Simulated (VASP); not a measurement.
# Settings for AlN: rigid-band doping

AlN, F-43m (no. 216), 2 atoms in the cell. PBE, rigid bands at a fixed Fermi level; PAW potentials Al, N (PBE set). VASP 6.6.1.

Wanted: carrier densities within 10 %.

Carrier densities: for Fermi levels at -0.1, 0 and 0.05 eV from the valence top, then at -0.05, 0 and 0.1 eV from the conduction bottom; negative numbers are holes.

POSCAR:
```
AlN
1.0
    0.0000000000      2.1839935596      2.1839935596
    2.1839935596      0.0000000000      2.1839935596
    2.1839935596      2.1839935596      0.0000000000
Al N
1 1
Direct
    0.0000000000      0.0000000000      0.0000000000
    0.2500000000      0.2500000000      0.2500000000
```

The series start from k mesh: 18 × 18 × 18; Cutoff ENCUT (eV): 400. Each series keeps the choices made before it, and each single choice may use up half of a tolerance.

## k mesh

| k mesh | Carrier densities, largest deviation | Time (s) |
|---|---|---|
| 9 × 9 × 9 | 1723 % | 17 |
| 13 × 13 × 13 | 530 % | 20 |
| 18 × 18 × 18 | 34 % | 30 |
| 25 × 25 × 25 | 75 % | 41 |
| 34 × 34 × 34 (reference) | 0 % | 71 |

Chosen: 34 × 34 × 34; the next looser run already misses, so convergence isn't shown beyond this value.

## Cutoff ENCUT (eV)

| Cutoff ENCUT (eV) | Carrier densities, largest deviation | Time (s) |
|---|---|---|
| 250 | 48 % | 47 |
| 300 | 9.1 % | 55 |
| 350 | 4.8 % | 66 |
| 400 | 19 % | 71 |
| 500 | 0.16 % | 96 |
| 600 | 0.36 % | 130 |
| 750 (reference) | 0 % | 147 |

Chosen: 500, the loosest value from which every tighter one stays within half of the tolerance.

## All choices together

| Input | Carrier densities, largest deviation | Time (s) |
|---|---|---|
| the mesh of a ground-state run (naive) | 1721 % | 18 |
| chosen settings | 0.16 % | 96 |
| reference settings throughout | 0 % | 147 |

The chosen settings stay within the tolerance of the reference run, but the reference itself isn't shown to be converged in: k mesh.

Values of the reference run: Carrier densities: -3.42e21, -8.7e20, -3.32e20, 1.04e19, 2.92e19, 1.3e20 cm^-3.

## The input

INCAR.step1:
```
SYSTEM = AlN
PREC = Accurate
ENCUT = 500
EDIFF = 1E-6
ISMEAR = 0
SIGMA = 0.02
LASPH = .True.
LREAL = .False.
ALGO = Normal
NELM = 120
LWAVE = .False.
LCHARG = .True.
NBANDS = 11
KPAR = 2
GGA = PE
```

INCAR.step2, as INCAR.step1 but for:
```
- LWAVE = .False.
- LCHARG = .True.
+ LCHARG = .False.
+ ISTART = 0
+ LWAVE = .True.
+ ICHARG = 11
```

INCAR.step3:
```
SYSTEM = AlN
PREC = Accurate
ENCUT = 500
EDIFF = 1E-6
ISMEAR = -1
SIGMA = 0.04309
LASPH = .True.
LREAL = .False.
ALGO = None
NELM = 1
LCHARG = .False.
NBANDS = 11
GGA = PE
ISTART = 1
LWAVE = .False.
ICHARG = 11
KPAR = 2
EFERMI = 5.8698
```

INCAR.step4, as INCAR.step3 but for:
```
- EFERMI = 5.8698
+ EFERMI = 5.9698
```

INCAR.step5 to INCAR.step8 change the same tags: EFERMI = 6.0198, 9.2379, 9.2879, 9.3879.

KPOINTS.step1:
```
k-points
0
Gamma
  9 9 9
```

KPOINTS.step2:
```
Automatic mesh
0
Gamma
  34 34 34
  0 0 0
```

Commands (each step's output is kept before the next begins):
```
cat potpaw_PBE.64/Al/POTCAR potpaw_PBE.64/N/POTCAR > POTCAR
cp INCAR.step1 INCAR
cp KPOINTS.step1 KPOINTS
mpirun -np 2 vasp_std > vasp.out
cp INCAR.step2 INCAR
cp KPOINTS.step2 KPOINTS
mpirun -np 2 vasp_std > vasp.out
cp INCAR.step3 INCAR
mpirun -np 2 vasp_std > vasp.out
cp INCAR.step4 INCAR
mpirun -np 2 vasp_std > vasp.out
cp INCAR.step5 INCAR
mpirun -np 2 vasp_std > vasp.out
cp INCAR.step6 INCAR
mpirun -np 2 vasp_std > vasp.out
cp INCAR.step7 INCAR
mpirun -np 2 vasp_std > vasp.out
cp INCAR.step8 INCAR
mpirun -np 2 vasp_std > vasp.out
```

The chosen input took VASP 6.6.1 96 s on 2 cores (AMD EPYC 7R43 (Zen 3)), a shared host.
